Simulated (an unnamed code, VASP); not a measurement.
# Cross-check of Al9Si28H11O19 (amorphous Al2O3 on Si(100), 4.2 A) between VASP and the unnamed code

One calculation is typed for both programs; each brings its own data sets. How far apart do they land? The cell is taken from a series of runs on this material, whose earlier steps may have relaxed, scaled, displaced or heated it; both programs get it as it stands.

Program: the unnamed code. Level of theory: plane waves, with VASP 6.6.1 beside it; PBE. Results are calculated unless marked as measured.

## (1) The structure

The cell holds 134 atoms: 56 Si, 22 H, 18 Al and 38 O. Its edges and angles: a = 10.900 Å, b = 10.900 Å, c = 27.896 Å, α = 90.0°, β = 90.0°, γ = 90.0°. It derives from Si (7 planes of diamond Si(100)). A slab of 7 planes of diamond Si(100) (starting lattice constant a = 5.45 A), 10.90 x 10.90 A in plane, H on the bonds of its bottom face. 62 atoms (18 Al, 38 O, 6 H) packed at random on it at 3.05 g/cm^3 (a layer of 5.0 A) and pushed apart as soft spheres. Langevin MD at fixed cell with the MACE-MP-0b2 small potential (Batatia et al., arXiv:2401.00096), steps of 1 fs: 0.42 ps at 3000 K with the crystal held, 3000 to 800 K in 1.2 ps with the crystal held, 800 to 300 K in 0.6 ps with its inner planes held; soft walls kept the melt out of the crystal while it was held; a soft lid kept the melt together. Then the atoms relaxed with the bottom plane held, under. Vacuum lies along c.

## (2) VASP: single point, PBE

With cell and atoms fixed, the geometry can't cause a difference; cores, projectors, grids and the points listed under the comparison can.

Lines of VASP's logs that name or quote its potential files are left out.

INCAR reads:

```
SYSTEM = Al9Si28H11O19
PREC = Accurate
ENCUT = 520
EDIFF = 1E-06
NELM = 120
ISMEAR = -1
SIGMA = 0.025
LREAL = Auto
ALGO = Normal
GGA = PE
NBANDS = 357
LORBIT = 11
LWAVE = .FALSE.
LCHARG = .FALSE.
ISIF = 2
LASPH = .TRUE.
GGA_COMPAT = .FALSE.
EFERMI = MIDGAP
```

POSCAR reads:

```
Al9Si28H11O19
1.0
   10.9000000000      0.0000000000      0.0000000000
    0.0000000000     10.9000000000      0.0000000000
    0.0000000000      0.0000000000     27.8959500000
Si H Al O
56 22 18 38
Direct
    0.9987900000      0.9991700000      0.2369700000
    0.1250500000      0.1250500000      0.0896500000
    0.0000500000      0.2500500000      0.1385000000
    0.1244700000      0.3756000000      0.1880200000
    0.2500500000      0.0000500000      0.1385000000
    0.3749900000      0.1260900000      0.1876900000
    0.2510300000      0.2511000000      0.2371600000
    0.3750500000      0.3750500000      0.0896500000
    0.1231900000      0.1252100000      0.2847800000
    0.0010300000      0.2500600000      0.3345600000
    0.1473300000      0.3454800000      0.3846800000
    0.2475100000      0.0011500000      0.3345000000
    0.3420300000      0.1044100000      0.3974800000
    0.3779500000      0.3769300000      0.2871300000
    0.9986500000      0.5008800000      0.2368900000
    0.1250500000      0.6250500000      0.0896500000
    0.0000500000      0.7500500000      0.1385000000
    0.1236800000      0.8754000000      0.1875200000
    0.2500500000      0.5000500000      0.1385000000
    0.3752600000      0.6247200000      0.1879500000
    0.2475900000      0.7496000000      0.2360100000
    0.3750500000      0.8750500000      0.0896500000
    0.1239000000      0.6234700000      0.2854200000
    0.0057700000      0.7471800000      0.3380400000
    0.1429300000      0.8679700000      0.3810400000
    0.2495800000      0.5020400000      0.3356200000
    0.3418200000      0.6453100000      0.3882200000
    0.3707700000      0.8794000000      0.2832400000
    0.5005500000      0.0036200000      0.2369100000
    0.6250500000      0.1250500000      0.0896500000
[... 98 atom lines left out ...]
    0.8640800000      0.6774800000      0.4530400000
    0.9106100000      0.1225600000      0.4362500000
    0.2306800000      0.5958300000      0.4344000000
    0.5047300000      0.7373700000      0.5765700000
    0.0796800000      0.7697500000      0.4992300000
    0.7515400000      0.2578300000      0.3962000000
```

KPOINTS reads:

```
Automatic mesh
0
Gamma
1 1 1
0 0 0
```

PAW data sets: Si, H, Al and O (PBE family, release 64).

Run with:

```sh
$ export OMP_NUM_THREADS=3
$ mpirun -np 1 vasp_gam
```

Numbers of over 12 decimals in the logs are rounded to 6 here.

Log:

```text
[banner, memory and clock lines left out]
running    1 mpi-ranks, on    1 nodes
[...]
Offloading initialized ...    1 GPUs detected
[...]
LDA part: xc-table for (Slater+PW92), standard interpolation
 POSCAR, INCAR and KPOINTS ok, starting setup
[...]
entering main loop
       N       E                     dE             d eps       ncg     rms          rms(c)
DAV:   1     0.438509119870E+04    0.43851E+04   -0.24216E+05   722   0.128E+03
DAV:   2    -0.158964172239E+03   -0.45441E+04   -0.43111E+04   911   0.278E+02
DAV:   3    -0.837137918115E+03   -0.67817E+03   -0.67321E+03   916   0.112E+02
DAV:   4    -0.863198167414E+03   -0.26060E+02   -0.25977E+02   868   0.243E+01
[...]
DAV:  31    -0.784614393370E+03   -0.42164E-05   -0.23719E-07   580   0.627E-04    0.666E-04
DAV:  32    -0.784614395049E+03   -0.16798E-05   -0.91628E-08   580   0.468E-04    0.417E-04
DAV:  33    -0.784614395985E+03   -0.93508E-06   -0.65685E-08   564   0.445E-04
   1 F= -.78461440E+03 E0= -.78460739E+03  d E =-.140177E-01
```

Parts of OUTCAR (step 2):

```text
  FREE ENERGIE OF THE ION-ELECTRON SYSTEM (eV)
  ---------------------------------------------------
  free  energy   TOTEN  =      -784.6143959845 eV

  energy  without entropy=     -784.6003782346  energy(sigma->0) =     -784.60738711
```

## (3) the unnamed code: single point, PBE

The unnamed code runs on its default PAW (the set named soft_2) files.

The same cell, functional, mesh and smearing now go to the unnamed code, which takes its cutoff from its data sets.

input.yaml reads:

```yaml
crystal:
  lattice:
    - [10.9, 0.0, 0.0]
    - [0.0, 10.9, 0.0]
    - [0.0, 0.0, 27.89595]
  atoms:
    - { symbol: Si, position: [0.99879, 0.99917, 0.23697] }
    - { symbol: Si, position: [0.12505, 0.12505, 0.08965] }
    - { symbol: Si, position: [5.0e-05, 0.25005, 0.1385] }
    - { symbol: Si, position: [0.12447, 0.3756, 0.18802] }
    - { symbol: Si, position: [0.25005, 5.0e-05, 0.1385] }
    - { symbol: Si, position: [0.37499, 0.12609, 0.18769] }
    - { symbol: Si, position: [0.25103, 0.2511, 0.23716] }
    - { symbol: Si, position: [0.37505, 0.37505, 0.08965] }
    - { symbol: Si, position: [0.12319, 0.12521, 0.28478] }
    - { symbol: Si, position: [0.00103, 0.25006, 0.33456] }
    - { symbol: Si, position: [0.14733, 0.34548, 0.38468] }
    - { symbol: Si, position: [0.24751, 0.00115, 0.3345] }
    - { symbol: Si, position: [0.34203, 0.10441, 0.39748] }
    - { symbol: Si, position: [0.37795, 0.37693, 0.28713] }
    - { symbol: Si, position: [0.99865, 0.50088, 0.23689] }
    - { symbol: Si, position: [0.12505, 0.62505, 0.08965] }
    - { symbol: Si, position: [5.0e-05, 0.75005, 0.1385] }
    - { symbol: Si, position: [0.12368, 0.8754, 0.18752] }
    - { symbol: Si, position: [0.25005, 0.50005, 0.1385] }
    - { symbol: Si, position: [0.37526, 0.62472, 0.18795] }
    - { symbol: Si, position: [0.24759, 0.7496, 0.23601] }
    - { symbol: Si, position: [0.37505, 0.87505, 0.08965] }
    - { symbol: Si, position: [0.1239, 0.62347, 0.28542] }
    - { symbol: Si, position: [0.00577, 0.74718, 0.33804] }
    - { symbol: Si, position: [0.14293, 0.86797, 0.38104] }
    - { symbol: Si, position: [0.24958, 0.50204, 0.33562] }
    - { symbol: Si, position: [0.34182, 0.64531, 0.38822] }
    - { symbol: Si, position: [0.37077, 0.8794, 0.28324] }
    - { symbol: Si, position: [0.50055, 0.00362, 0.23691] }
    - { symbol: Si, position: [0.62505, 0.12505, 0.08965] }
[... 98 atom lines left out ...]
    - { symbol: H, position: [0.52369, 0.89615, 0.46269] }
    - { symbol: H, position: [0.73795, 0.45531, 0.58205] }
    - { symbol: H, position: [0.45781, 0.16098, 0.57034] }
    - { symbol: H, position: [0.66662, 0.12546, 0.54391] }
    - { symbol: H, position: [0.90366, 0.23466, 0.46836] }
    - { symbol: H, position: [0.72775, 0.59668, 0.64328] }
kpoints:
  mp_grid: { grid: [1, 1, 1] }
hamiltonian:
  xc: pbe
scf:
  occupations: { method: fermi_dirac, width: 0.025 }
output:
  forces: true
```

Run with:

```sh
$ dft run input.yaml --threads 4 --pin off --max-ram 15872MiB --backend cpu --events-out ev --progress --plain --runs-dir out
```

Log:

```text
Engine: dft, aarch64-unknown-linux-gnu
Pseudopotentials: kind: paw
Pseudopotential: Si, paw, valence charge 4, recommended cutoff 420 eV (normal), Si.paw
Pseudopotential: H, paw, valence charge 1, recommended cutoff 420 eV (normal), H.paw
Pseudopotential: Al, paw, valence charge 3, recommended cutoff 420 eV (normal), Al.paw
Pseudopotential: O, paw, valence charge 6, recommended cutoff 420 eV (normal), O.paw
Functional definition: PBE
  parameter kappa = 0.804
  parameter beta = 0.066725
  exchange = pbe_x(kappa = kappa, mu = beta*pi^2/3)
  correlation = pbe_c(beta = beta)
Crystal: 134 atoms, lattice volume = 3314.318 Å³
Basis set: ecut = 420 eV, 64709 PW (Γ), exchange–correlation on 150×150×384 points (8 copies of the dense FFT grid, shifted against one another)
Bands: 398, of which v1, the nominal top of the filled ones, is band 264 counted from 1 (263 counted from 0)
Symmetry: 1 space group operations
Space group: P1 (ITA 1), of the structure as read, at distance tolerance 1.5e-4 Å
k-points: 1
Non-local potential: Si, projectors of the file, l = 0: 2, l = 1: 2, l = 2: 2
Non-local potential: H, projectors of the file, l = 0: 2, l = 1: 1
Non-local potential: Al, projectors of the file, l = 0: 2, l = 1: 2, l = 2: 1
Non-local potential: O, projectors of the file, l = 0: 2, l = 1: 2, l = 2: 1
PAW form: soft (Blöchl's): semilocal exchange-correlation on the pseudo side does not see the compensation charge
PAW one-centre angular grid: Si, 110 points (default); XC on 64 Gauss nodes
PAW one-centre angular grid: H, 110 points (default); XC on 64 Gauss nodes
PAW one-centre angular grid: Al, 110 points (default); XC on 64 Gauss nodes
PAW one-centre angular grid: O, 110 points (default); XC on 64 Gauss nodes
Initial density: superposition of atomic densities (neutral atoms: chi_scale 0, normalization atom), corrected by the library's trained network
Initial wavefunctions: pseudopotential atomic-orbital guess
Functional: x = pbe(κ = 0.804, μ = 0.219515), c = pbe(β = 0.066725)
SCF iter   1: F=—  HF=-67247.860651 eV  |F-HF|=—  |Δ(HF+E_count)|=         —  Δρ=3.57e-3  dr2=2.18e0  ethr=1.77e-3  ⟨swp⟩=8.0  Hψ=2080  notcnv=0  defer=94
preconditioner: auto → Resta (q_TF=auto, 2.009 Å⁻¹)  ε∞=3.1  [insulator: Δε(μ)=0.691 eV  Ē_g=9.408 eV  σ=0.025 eV  W_gap=1.00  n_scr=452 (ndim 8)  ℏωp=13.7 eV  f_vac=0.402  D(μ)=0.00/eV (n_scr^D=0)  ε∞_Penn≈3.1  vacuum switching on, ρ_ref=6.4e-3 e/Å³]
SCF iter   2: F=—  HF=-67247.411096 eV  |F-HF|=—  |Δ(HF+E_count)|=   4.50e-1  Δρ=1.94e-3  dr2=4.01e-1  ethr=4.12e-4  ⟨swp⟩=2.0  Hψ=513  notcnv=0  defer=121
preconditioner: auto → LDOS  [insulator: Δε(μ)=0.214 eV  Ē_g=9.466 eV  σ=0.025 eV  W_gap=0.97  n_scr=452 (ndim 8)  ℏωp=13.7 eV  f_vac=0.402  D(μ)=2.17/eV (n_scr^D=2)  ε∞_Penn≈3.1  β→1.0]
SCF iter   3: F=—  HF=-67247.391928 eV  |F-HF|=—  |Δ(HF+E_count)|=   1.92e-2  Δρ=1.11e-3  dr2=2.63e-1  ethr=7.59e-5  ⟨swp⟩=4.0  Hψ=609  notcnv=0  defer=30
automatic band count: iteration 3 solves 306 bands in place of 398: the levels show a gap, and the empty bands left out lie too high to hold charge; the band table lists the bands solved (type scf.n_extra_bands for more)
SCF iter   4: F=—  HF=-67247.393764 eV  |F-HF|=—  |Δ(HF+E_count)|=   1.84e-3  Δρ=1.32e-3  dr2=5.83e-1  ethr=4.98e-5  ⟨swp⟩=5.0  Hψ=429  notcnv=0  defer=30
SCF iter   5: F=—  HF=-67247.360595 eV  |F-HF|=—  |Δ(HF+E_count)|=   3.32e-2  Δρ=4.03e-4  dr2=2.51e-2  ethr=4.98e-5  ⟨swp⟩=3.0  Hψ=375  notcnv=0  defer=30
SCF iter   6: F=—  HF=-67247.357507 eV  |F-HF|=—  |Δ(HF+E_count)|=   3.09e-3  Δρ=2.70e-4  dr2=1.22e-2  ethr=4.75e-6  ⟨swp⟩=2.0  Hψ=463  notcnv=0  defer=30
SCF iter   7: F=—  HF=-67247.356865 eV  |F-HF|=—  |Δ(HF+E_count)|=   6.42e-4  Δρ=1.42e-4  dr2=2.10e-3  ethr=2.32e-6  ⟨swp⟩=2.0  Hψ=464  notcnv=0  defer=30
SCF iter   8: F=—  HF=-67247.356950 eV  |F-HF|=—  |Δ(HF+E_count)|=   8.51e-5  Δρ=1.12e-4  dr2=3.51e-3  ethr=3.98e-7  ⟨swp⟩=3.0  Hψ=466  notcnv=0  defer=30
SCF iter   9: F=—  HF=-67247.356793 eV  |F-HF|=—  |Δ(HF+E_count)|=   1.57e-4  Δρ=4.35e-5  dr2=1.21e-4  ethr=3.98e-7  ⟨swp⟩=2.0  Hψ=277  notcnv=0  defer=30
SCF iter  10: F=—  HF=-67247.356817 eV  |F-HF|=—  |Δ(HF+E_count)|=   2.36e-5  Δρ=2.36e-5  dr2=3.78e-5  ethr=2.29e-8  ⟨swp⟩=3.0  Hψ=599  notcnv=0  defer=30
SCF iter  11: F=—  HF=-67247.357031 eV  |F-HF|=—  |Δ(HF+E_count)|=   2.14e-4  Δρ=1.13e-5  dr2=7.15e-6  ethr=7.15e-9  ⟨swp⟩=3.0  Hψ=571  notcnv=0  defer=30
SCF iter  12: F=—  HF=-67247.357037 eV  |F-HF|=—  |Δ(HF+E_count)|=   5.92e-6  Δρ=5.26e-6  dr2=1.61e-6  ethr=1.35e-9  ⟨swp⟩=2.0  Hψ=505  notcnv=0  defer=30
SCF iter  13: F=—  HF=-67247.357039 eV  |F-HF|=—  |Δ(HF+E_count)|=   2.06e-6  Δρ=2.94e-6  dr2=7.62e-7  ethr=3.04e-10  ⟨swp⟩=2.0  Hψ=449  notcnv=0  defer=30
SCF iter  14: F=—  HF=-67247.357040 eV  |F-HF|=—  |Δ(HF+E_count)|=   1.10e-6  Δρ=1.38e-6  dr2=1.19e-7  ethr=1.44e-10  ⟨swp⟩=2.0  Hψ=365  notcnv=0  defer=30
SCF iter  15: F=-67247.357040 eV  HF=-67247.357040 eV  |F-HF|=4.19e-9  |Δ(HF+E_count)|=   1.30e-7  Δρ=8.06e-7  dr2=4.24e-8  ethr=1.89e-11  ⟨swp⟩=5.0  Hψ=1013  notcnv=0
SCF 1 converged in 15 iterations: F = -67247.357040 eV  dr2 = 4.24e-8
  greatest PAW one-centre occupation: 0.869 electrons in one spin orbital (limit 2), on the O atom at site 92 (counted from 0), in its partial waves of l = 0
SCF converged after 15 iterations
Free energy (F): -67247.357040 eV
Harris-Foulkes:  -67247.357040 eV  (|F-HF|=4.19e-9)
Internal energy: -67247.342992 eV  (E = F + TS)
E sigma→0 (E₀):  -67247.350016 eV
Entropy (-TS):   -0.014048 eV (-0.105 meV/atom)
Fermi energy:    2.231600 eV
--- Per-component energies (eV) ---
  E_band       = -3212.573746
  E_kinetic    = 9776.295457
  E_local      = -229214.088412  (includes V_loc(G=0)·N_el)
  E_nonlocal   = 3475.788093
  E_hartree    = 110676.014865
  E_xc         = -6829.238863
  E_vxc        = -6999.619147  (∫ρ·V_xc dr)
  E_paw        = -43170.563485  (= ΣΔE_a)
  E_vpaw       = -1603.057073  (= ΣTr[D̂ρ^β])
  E_aug_tail   = 0.068769  (compensation charges beyond the density's cutoff)
  E_ewald      = 88038.380585
  E_smearing   = -0.014048  (= −TS)
  E_closure    = -0.000000  (closes the sum)
  Σ components = -67247.357040   (vs F -67247.357040, Δ=0.00e0)
--- Forces (eV/Å), atoms counted from 1 ---
  atom   1  Si     0.08261178    -0.28322481    -0.05842351
  atom   2  Si     0.01509759     0.00639676     0.03697709
  atom   3  Si     0.06523777    -0.04039599    -0.06969032
  atom   4  Si     0.01241812    -0.01006313    -0.03702013
  atom   5  Si     0.01221837     0.01480561    -0.07863206
  atom   6  Si     0.03013384    -0.01145040    -0.10448203
  atom   7  Si     0.01710078     0.09169325     0.06111274
  atom   8  Si     0.04741139    -0.01382574     0.04198349
  atom   9  Si     0.08795911     0.24112591     0.25379136
  atom  10  Si    -0.25944777     0.07734121     0.05058030
  atom  11  Si    -0.50167766     0.43012895    -1.27712168
  atom  12  Si     0.04522780     0.06881480    -0.56428137
  atom  13  Si     1.05766714     0.30477997    -0.86716335
  atom  14  Si    -0.11623459    -0.25674967     0.44934945
  atom  15  Si    -0.03787575     0.01870375    -0.11312979
  atom  16  Si    -0.01643616     0.01767232     0.06596506
  atom  17  Si    -0.13925944     0.01097907    -0.15882065
  atom  18  Si    -0.00938781    -0.04781579    -0.16091762
  atom  19  Si    -0.02366766    -0.01989226    -0.07446749
  atom  20  Si     0.03361963     0.00947506    -0.00333640
  atom  21  Si    -0.07396522     0.25773053    -0.00044437
  atom  22  Si     0.00788480     0.04918255     0.06550509
  atom  23  Si    -0.20447834    -0.13003217     0.22803438
  atom  24  Si    -0.26592024    -0.61363812     0.40737146
[...]
atom 127  O      0.10814656    -0.07571060    -0.06050984
  atom 128  O     -0.21414857     0.11483568     0.25591709
  atom 129  H      0.12334520     0.10520870    -0.58286294
  atom 130  H      0.12038498    -0.13389837    -0.02191115
  atom 131  H     -0.06818748     0.03777376    -0.04334010
  atom 132  H     -0.01588219    -0.06330236     0.02343593
  atom 133  H     -0.15533225    -0.08706476    -0.38542268
  atom 134  H     -0.01686889    -0.05798142    -0.04908911
  max |Σ_I F_I| component: 2.48e-4 eV/Å
```

The job ended after 40 s (4 threads of Arm Neoverse V2, shared host; peak memory 3.8 GiB).

In the SCF lines HF is the Harris–Foulkes energy and dr2 the Hartree energy of the density residual, in eV; the loop may stop once dr2 is under the threshold and the program's other checks hold. Hψ counts applications of the Hamiltonian.

## (4) Comparison

Known differences besides the potentials themselves: the cutoff is 420 eV in the unnamed code and 520 eV in VASP (PREC = Accurate, projectors in real space). Total energies have different zeros and are not compared.

The two programs side by side:

```
              quantity  unnamed  VASP  difference
gap on the k mesh (eV)   0.171  0.171       0.000
```

Forces on 9 of the 134 atoms, those with the largest forces and the largest differences (eV/Å; atoms numbered as in POSCAR):

```
atom         unnamed x, y, z           VASP x, y, z
Si11   -0.502, 0.430, -1.277  -0.521, 0.453, -1.316
Si13    1.058, 0.305, -0.867   1.015, 0.259, -0.902
Si27   0.328, -0.131, -0.990  0.310, -0.098, -1.085
Si39    0.488, 0.051, -1.813   0.472, 0.065, -1.849
Si41   -0.094, 0.016, -1.006  -0.091, 0.007, -1.070
Si55   -0.130, 0.146, -1.399  -0.166, 0.187, -1.462
 H76   -0.016, -0.063, 0.023  -0.112, -0.062, 0.025
 H78  -0.017, -0.058, -0.049  -0.008, -0.068, 0.058
Al82   -0.376, 0.016, -0.743  -0.381, 0.007, -0.711
```

The forces differ by 21 meV/Å r.m.s., which is 8.1 % of the r.m.s. force of 0.255 eV/Å (both taken over all components). A gap on the mesh is an upper bound, since the band edges may lie between its points. Where the cell holds vacuum, a pressure given here is an average over it and none of the material.

## (5) Results

```
r.m.s. force difference (single point, PBE) : 8.1 % of the r.m.s. force
```

**Reading.** The r.m.s. force difference is 8.1 % of the r.m.s. force (single point, PBE), beyond the 3 % picked in this series as the mark of a large difference. What causes the difference of the single point, PBE pair stays open here. How closely two codes agree says nothing of how well the functional describes the real material.

[Lines on the potential files, build, host, timing and source positions are cut from VASP's logs without a mark.]

[Logs are printed without paths, hosts, clocks, repeated set-up lines and the standing remarks that a program may print on its own settings, such as how far it seeks lower states.]

[Hosts, paths, dates, database ids (printed as entryN), source tags and the programs' standing remarks are cut or masked in the printed files.]

[VASP runs that did not converge can be left out without a line of their own.]
